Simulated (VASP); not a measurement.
# LaSi2Rh3 (P6/mmm) in VASP: single point with PBEsol

Aim: the single point of LaSi2Rh3 with PBEsol.

Program: VASP 6.6.1. These are calculated values, not measurements. Logs are shortened: lines on timing, memory, paths and dates and some standing lists are left out, and cuts for length are marked.

## (1) The cell of the first run

It takes space group P6/mmm (No. 191, hexagonal). Conventional cell: a = 5.620 Å, b = 5.620 Å, c = 3.645 Å, α = 90.00°, β = 90.00°, γ = 120.00°. La (site symmetry 6/mmm) has 6 Si at 3.24 Å and 12 Rh at 3.35 Å and 2 La at 3.65 Å within 4.3 Å. Si (site symmetry -6m2) has 6 Rh at 2.44 Å and 3 Si at 3.24 Å and 3 La at 3.24 Å within 3.3 Å. Within 3.2 Å of Rh (site symmetry mmm) lie 4 Si at 2.44 Å and 4 Rh at 2.81 Å.

## (2) Single point, PBEsol

INCAR reads:

```
PREC = Accurate
ENCUT = 500
EDIFF = 1E-6
ISMEAR = 1
SIGMA = 0.05
LREAL = F
LASPH = T
NELM = 200
ALGO = Normal
ISIF = 2
LWAVE = F
LCHARG = F
GGA = PS
NBANDS = 41
GGA_COMPAT = F
LMAXMIX = 6
```

KPOINTS reads:

```
Automatic mesh
0
Gamma
  5 5 6
```

POSCAR reads:

```
LaSi2Rh3
1.0
    5.6201080000      0.0000000000      0.0000000000
   -2.8100540000      4.8671560000      0.0000000000
    0.0000000000      0.0000000000      3.6453040000
La Si Rh
1 2 3
Direct
    0.0000000000      0.0000000000      0.0000000000
    0.6666670000      0.3333330000      0.0000000000
    0.3333330000      0.6666670000      0.0000000000
    0.5000000000      0.0000000000      0.5000000000
    0.0000000000      0.5000000000      0.5000000000
    0.5000000000      0.5000000000      0.5000000000
```

Potentials or basis: VASP PAW PBE potentials, release 64 (La, Si, Rh_pv).

On the command line:

```console
$ cat potpaw_PBE.64/La/POTCAR potpaw_PBE.64/Si/POTCAR potpaw_PBE.64/Rh_pv/POTCAR > POTCAR
$ mpirun -np 1 vasp_std > vasp.out
```

OUTCAR:

```text
PREC = Accurate
   ENCUT = 500
   EDIFF = 1E-6
   ISMEAR = 1
   LREAL = F
   LASPH = T
   NELM = 200
   ISIF = 2
   GGA = PS

 ion  position               nearest neighbor table
   1  0.000  0.000  0.000-   2 3.24   3 3.24   3 3.24   2 3.24   2 3.24   3 3.24   5 3.35   6 3.35
                             5 3.35   5 3.35   5 3.35   6 3.35   6 3.35   6 3.35   4 3.35   4 3.35
   2  0.667  0.333  0.000-   4 2.44   4 2.44   5 2.44   5 2.44   6 2.44   6 2.44   1 3.24   1 3.24
                             1 3.24
   3  0.333  0.667  0.000-   4 2.44   4 2.44   5 2.44   5 2.44   6 2.44   6 2.44   1 3.24   1 3.24
                             1 3.24
   4  0.500  0.000  0.500-   2 2.44   3 2.44   2 2.44   3 2.44   5 2.81   6 2.81   6 2.81   5 2.81
                             1 3.35   1 3.35   1 3.35   1 3.35
   5  0.000  0.500  0.500-   2 2.44   3 2.44   2 2.44   3 2.44   4 2.81   4 2.81   6 2.81   6 2.81
                             1 3.35   1 3.35   1 3.35   1 3.35
   6  0.500  0.500  0.500-   2 2.44   3 2.44   2 2.44   3 2.44   4 2.81   4 2.81   5 2.81   5 2.81
                             1 3.35   1 3.35   1 3.35   1 3.35

  LATTYP: Found a hexagonal cell.
 ALAT       =     5.6201080000
 C/A-ratio  =     0.6486181404

  Lattice vectors:

 A1 = (   5.6201080000,   0.0000000000,   0.0000000000)
 A2 = (  -2.8100540000,   4.8671560000,   0.0000000000)
 A3 = (   0.0000000000,   0.0000000000,   3.6453040000)

Analysis of symmetry for initial positions (statically):
=====================================================================
 Subroutine PRICEL returns:
 Original cell was already a primitive cell.

 Routine SETGRP: Setting up the symmetry group for a
 hexagonal supercell.

 Subroutine GETGRP returns: Found 24 space group operations
 (whereof 24 operations were pure point group operations)
 out of a pool of 24 trial point group operations.

The static configuration has the point symmetry D_6h.

Analysis of symmetry for dynamics (positions and initial velocities):
=====================================================================
 Subroutine PRICEL returns:
 Original cell was already a primitive cell.

 Routine SETGRP: Setting up the symmetry group for a
 hexagonal supercell.

 Subroutine GETGRP returns: Found 24 space group operations
 (whereof 24 operations were pure point group operations)
 out of a pool of 24 trial point group operations.

The dynamic configuration has the point symmetry D_6h.

 Subroutine INISYM returns: Found 24 space group operations
 (whereof 24 operations are pure point group operations),
 and found     1 'primitive' translations

----------------------------------------------------------------------------------------

                                     Primitive cell

  volume of cell :      99.7134

  direct lattice vectors                    reciprocal lattice vectors
     5.620108000  0.000000000  0.000000000     0.177932524  0.102729397  0.000000000
    -2.810054000  4.867156000  0.000000000     0.000000000  0.205458794  0.000000000
     0.000000000  0.000000000  3.645304000     0.000000000  0.000000000  0.274325543

  length of vectors
     5.620108000  5.620107740  3.645304000     0.205458784  0.205458794  0.274325543

  position of ions in fractional coordinates (direct lattice)
     0.000000000  0.000000000  0.000000000
     0.666667000  0.333333000  0.000000000
     0.333333000  0.666667000  0.000000000
     0.500000000  0.000000000  0.500000000
     0.000000000  0.500000000  0.500000000
     0.500000000  0.500000000  0.500000000

  ion indices of the primitive-cell ions
   primitive index   ion index
                 1           1
                 2           2
                 3           3
                 4           4
                 5           5
                 6           6

----------------------------------------------------------------------------------------

 KPOINTS: Automatic mesh

Automatic generation of k-mesh.
 Grid dimensions read from file:
 generate k-points for:    5    5    6

 Generating k-lattice:

  Cartesian coordinates                     Fractional coordinates (reciprocal lattice)
     0.035586505  0.020545879  0.000000000     0.200000000  0.000000000  0.000000000
     0.000000000  0.041091759  0.000000000     0.000000000  0.200000000  0.000000000
     0.000000000  0.000000000  0.045720924     0.000000000  0.000000000  0.166666667

  Length of vectors
     0.041091757  0.041091759  0.045720924

  Shift w.r.t. Gamma in fractional coordinates (k-lattice)
     0.000000000  0.000000000  0.000000000

 Subroutine IBZKPT returns following result:
 ===========================================

 Found     20 irreducible k-points:

 Following reciprocal coordinates:
            Coordinates               Weight
  0.000000  0.000000  0.000000      1.000000
  0.200000 -0.000000  0.000000      6.000000
  0.400000  0.000000  0.000000      6.000000
  0.200000  0.200000  0.000000      6.000000
  0.400000  0.200000  0.000000      6.000000
  0.000000  0.000000  0.166667      2.000000
[... 12 lines left out ...]
  0.200000  0.200000  0.500000      6.000000
  0.400000  0.200000  0.500000      6.000000
   k-points           NKPTS =     20   k-points in BZ     NKDIM =     20   number of bands    NBANDS=     41
   number of dos      NEDOS =    301   number of ions     NIONS =      6
   total plane-waves  NPLWV =  49392
   dimension x,y,z NGX =    42 NGY =   42 NGZ =   28
   dimension x,y,z NGXF=    84 NGYF=   84 NGZF=   56
   ions per type =               1   2   3
   NGX,Y,Z   is equivalent  to a cutoff of  12.42, 12.42, 12.77 a.u.
   NGXF,Y,Z  is equivalent  to a cutoff of  24.85, 24.85, 25.54 a.u.
 SYSTEM =  unknown system
   PREC   = accura    normal or accurate (medium, high low for compatibility)
   ISTART =      0    job   : 0-new  1-cont  2-samecut
   ICHARG =      2    charge: 1-file 2-atom 10-const
   ISPIN  =      1    spin polarized calculation?
   LNONCOLLINEAR =      F non collinear calculations
   LSORBIT =      F    spin-orbit coupling
   LASPH  =      T    aspherical Exc in radial PAW
   ENCUT  =  500.0 eV  36.75 Ry    6.06 a.u.  10.25 10.25  6.65*2*pi/ulx,y,z
   NELM   =    200;   NELMIN=  2; NELMDL= -5     # of ELM steps
   EDIFF  = 0.1E-05   stopping-criterion for ELM
   LREAL  =      F    real-space projection
   EDIFFG = 0.1E-04   stopping-criterion for IOM
   NSW    =      0    number of steps for IOM
   IBRION =     -1    ionic relax: 0-MD 1-quasi-New 2-CG
   NFREE  =      0    steps in history (QN), initial steepest desc. (CG)
   ISIF   =      2    stress and relaxation
   ISYM   =      2    0-nonsym 1-usesym 2-fastsym
   POTIM  = 0.5000    time-step for ionic-motion
   TEBEG  =    0.0;   TEEND  =   0.0 temperature during run
   PSTRESS=    0.0 pullay stress
   NELECT =      64.0000    total number of electrons
   NUPDOWN=      -1.0000    fix difference up-down
   EMIN   =  10.00;   EMAX   =-10.00  energy-range for DOS
   EFERMI =   0.00;   METHOD = LEGACY
   ISMEAR =     1;   SIGMA  =   0.05  broadening in eV -4-tet -1-fermi 0-gaus
   EFERMI_NEDOS =   21; number of points for ismear=-14 and -15
   IALGO  =     38    algorithm
   IMIX   =      4    mixing-type and parameters
     AMIX     =   0.40;   BMIX     =  1.00
     AMIX_MAG =   1.60;   BMIX_MAG =  1.00
  volume/ion in A,a.u.               =      16.62       112.15
  Fermi-wavevector in a.u.,A,eV,Ry     =   1.412159  2.668594 27.132643  1.994193
  Thomas-Fermi vector in A             =   2.533936
   LORBIT       =      0    0 simple, 1 ext, 2 COOP (PROOUT), +10 PAW based schemes
   GGA     = PS    functional components
   LHFCALC =     F    Hartree Fock is set to
   AEXX    =    0.0000 exact exchange contribution
   IVDW    =     0    specifies the selected vdW correction
   LEPSILON=     F    determine dielectric tensor
   LRPA    =     F    only Hartree local field effects (RPA)
 non-spin polarized calculation
 Methfessel and Paxton  Order N= 1 SIGMA  =   0.05
  energy-cutoff  :      500.00
  volume of cell :       99.71
 maximum number of plane-waves:      2552
 NGX is ok and might be reduce to    42
   NGX = 21   NGY = 21   NGZ = 13

 number of electron      64.0000012 magnetization

 Free energy of the ion-electron system (eV)
  ---------------------------------------------------
  ext. energy  EPLUGINS =         0.00000000
  ---------------------------------------------------
  free energy    TOTEN  =       -47.50207846 eV

  energy without entropy =      -47.50112496  energy(sigma->0) =      -47.50176063

 E-fermi :  10.5681     XC(G=0): -12.2375

 val. band max:       10.5337299374   @ k =   0.2000  -0.0000   0.3333
 cond. band min:      10.5682920656   @ k =   0.2000  -0.0000   0.3333
 fundamental gap:      0.0345621283
 Fermi energy:        10.5681220101

 k-point     1 :       0.0000    0.0000    0.0000
  band No.  band energies     occupation
      1     -36.1982      2.00000
      2     -35.9191      2.00000
      3     -35.9191      2.00000
      4     -35.8859      2.00000
      5     -35.8439      2.00000
      6     -35.8439      2.00000
[... 33 lines left out ...]
     40      13.0749      0.00000
     41      13.1182      0.00000

 k-point     2 :       0.2000   -0.0000    0.0000
  band No.  band energies     occupation
      1     -36.1730      2.00000
      2     -35.9367      2.00000
      3     -35.9120      2.00000
      4     -35.8824      2.00000
      5     -35.8475      2.00000
      6     -35.8439      2.00000
[... 33 lines left out ...]
     40      13.0870      0.00000
     41      13.1470      0.00000

 k-point     3 :       0.4000    0.0000    0.0000
  band No.  band energies     occupation
      1     -36.1167      2.00000
      2     -35.9814      2.00000
      3     -35.9000      2.00000
      4     -35.8742      2.00000
      5     -35.8557      2.00000
      6     -35.8439      2.00000
[... 33 lines left out ...]
     40      13.0975      0.00000
     41      13.2765      0.00000

 k-point     4 :       0.2000    0.2000    0.0000
  band No.  band energies     occupation
      1     -36.1295      2.00000
      2     -35.9727      2.00000
      3     -35.9005      2.00000
      4     -35.8762      2.00000
      5     -35.8536      2.00000
      6     -35.8439      2.00000
[... 649 lines left out ...]
     40      13.2402      0.00000
     41      13.3172      0.00000

 k-point    19 :       0.2000    0.2000    0.5000
  band No.  band energies     occupation
      1     -36.1269      2.00000
      2     -35.9712      2.00000
      3     -35.8997      2.00000
      4     -35.8936      2.00000
      5     -35.8690      2.00000
      6     -35.8584      2.00000
[... 33 lines left out ...]
     40      13.2141      0.00000
     41      13.3026      0.00000

 k-point    20 :       0.4000    0.2000    0.5000
  band No.  band energies     occupation
      1     -36.0795      2.00000
      2     -36.0150      2.00000
      3     -35.8918      2.00000
      4     -35.8860      2.00000
      5     -35.8766      2.00000
      6     -35.8584      2.00000
[... 33 lines left out ...]
     40      13.2491      0.00000
     41      13.3091      0.00000

------------------------ aborting loop because EDIFF is reached ----------------------------------------

  FORCE on cell =-STRESS in cart. coord.  units (eV):
  Direction    XX          YY          ZZ          XY          YZ          ZX
  --------------------------------------------------------------------------------------
  -------------------------------------------------------------------------------------
  Total       -2.3639553     -2.3639550     -1.4141595      0.0000000     -0.0000000      0.0000000
  in kB      -37.9836036    -37.9835989    -22.7224578      0.0000000     -0.0000000      0.0000000
  external PRESSURE =     -32.8965535 kB  Pullay stress =       0.0000000 kB

 VOLUME and BASIS-vectors are now :
 -----------------------------------------------------------------------------
  energy-cutoff  :      500.00
  volume of cell :       99.71
      direct lattice vectors                 reciprocal lattice vectors
     5.620108000  0.000000000  0.000000000     0.177932524  0.102729397  0.000000000
    -2.810054000  4.867156000  0.000000000     0.000000000  0.205458794  0.000000000
     0.000000000  0.000000000  3.645304000     0.000000000  0.000000000  0.274325543

 POSITION                                       TOTAL-FORCE (eV/Angst)
 -----------------------------------------------------------------------------------
      0.00000      0.00000      0.00000         0.000000      0.000000      0.000000
      2.81006      1.62238      0.00000        -0.000000      0.000000      0.000000
     -0.00000      3.24477      0.00000         0.000000      0.000000      0.000000
      2.81005      0.00000      1.82265         0.000000      0.000000      0.000000
     -1.40503      2.43358      1.82265         0.000000      0.000000      0.000000
      1.40503      2.43358      1.82265         0.000000      0.000000      0.000000
 -----------------------------------------------------------------------------------
    total drift:                                0.000000     -0.000000     -0.000000

  FREE ENERGIE OF THE ION-ELECTRON SYSTEM (eV)
  ---------------------------------------------------
  free  energy   TOTEN  =       -47.5020784647 eV

  energy  without entropy=      -47.5011249623  energy(sigma->0) =      -47.50176063
```

Run time: 2.1 min. Hardware: 1 thread of Intel Xeon 8481C, shared host; peak memory 0.26 GiB.

What came out:

* Free energy: -47.5021 eV
* Pressure: -3.3 GPa
* Band gap on the k mesh: zero (bands 32 and 33 overlap by 2.11 eV)

Levels at points of the mesh, in eV from the Fermi level:
```
           k point  band 29  band 30  band 31  band 32  band 33  band 34  band 35  band 36
(0.00, 0.00, 0.00)    -1.20    -0.30    -0.30    -0.17     0.32     1.22     1.55     1.55
(0.00, 0.00, 0.50)    -1.60    -1.60    -1.15    -1.15    -0.63    -0.63     0.33     2.07
```

Caveat: the cell stands under tension; the PAW data sets were made with another functional, which shifts forces and pressure a little; spin-orbit coupling is left out, which moves the levels of the heavy elements.

The gap in the log of VASP goes by the Fermi energy; the results here count the filled bands.